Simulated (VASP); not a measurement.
Here is a VASP 6.6.1 calculation.

The input INCAR:

```
ALGO = Fast ; DIPOL = 0.5 0.5 0.500
EDIFF = 1E-6 ; ENCUT = 520
GGA = PE ; IDIPOL = 3
ISIF = 2 ; ISMEAR = 0
LASPH = T ; LCHARG = F
LDIPOL = T ; LREAL = F
LWAVE = F ; NBANDS = 36
NELM = 80 ; PREC = Accurate
SIGMA = 0.1
```

File KPOINTS:

```
k-points
0
Gamma
  12 12 1
```

File POSCAR:

```
Ag
1.0
    2.9341770114      0.0000000000      0.0000000000
   -1.4670885057      2.5410718311      0.0000000000
    0.0000000000      0.0000000000     24.5981558394
Ag
5
Direct
    0.3333333333      0.6666666667      0.3054545072
    0.6666666667      0.3333333333      0.4033323311
    0.3333333333      0.6666666667      0.4999999996
    0.6666666667      0.3333333333      0.5966676691
    0.3333333333      0.6666666667      0.6945454930
```

Potentials or basis: VASP PAW PBE potentials, release 64 (Ag).

Launch:

```sh
$ cat potpaw_PBE.64/Ag/POTCAR > POTCAR
$ mpirun -np 1 vasp_std > vasp.out
```

(1) Predict the band gap on the k mesh.

Results:

(1) zero (an odd number of electrons rules out a gap without spin polarisation).

The PBE single point behind this (5 atoms in its input) took 3.5 min (wall time) on one MPI rank of Intel Xeon Platinum 8259CL (Skylake/Cascade Lake). The host was shared, so the time is rough.
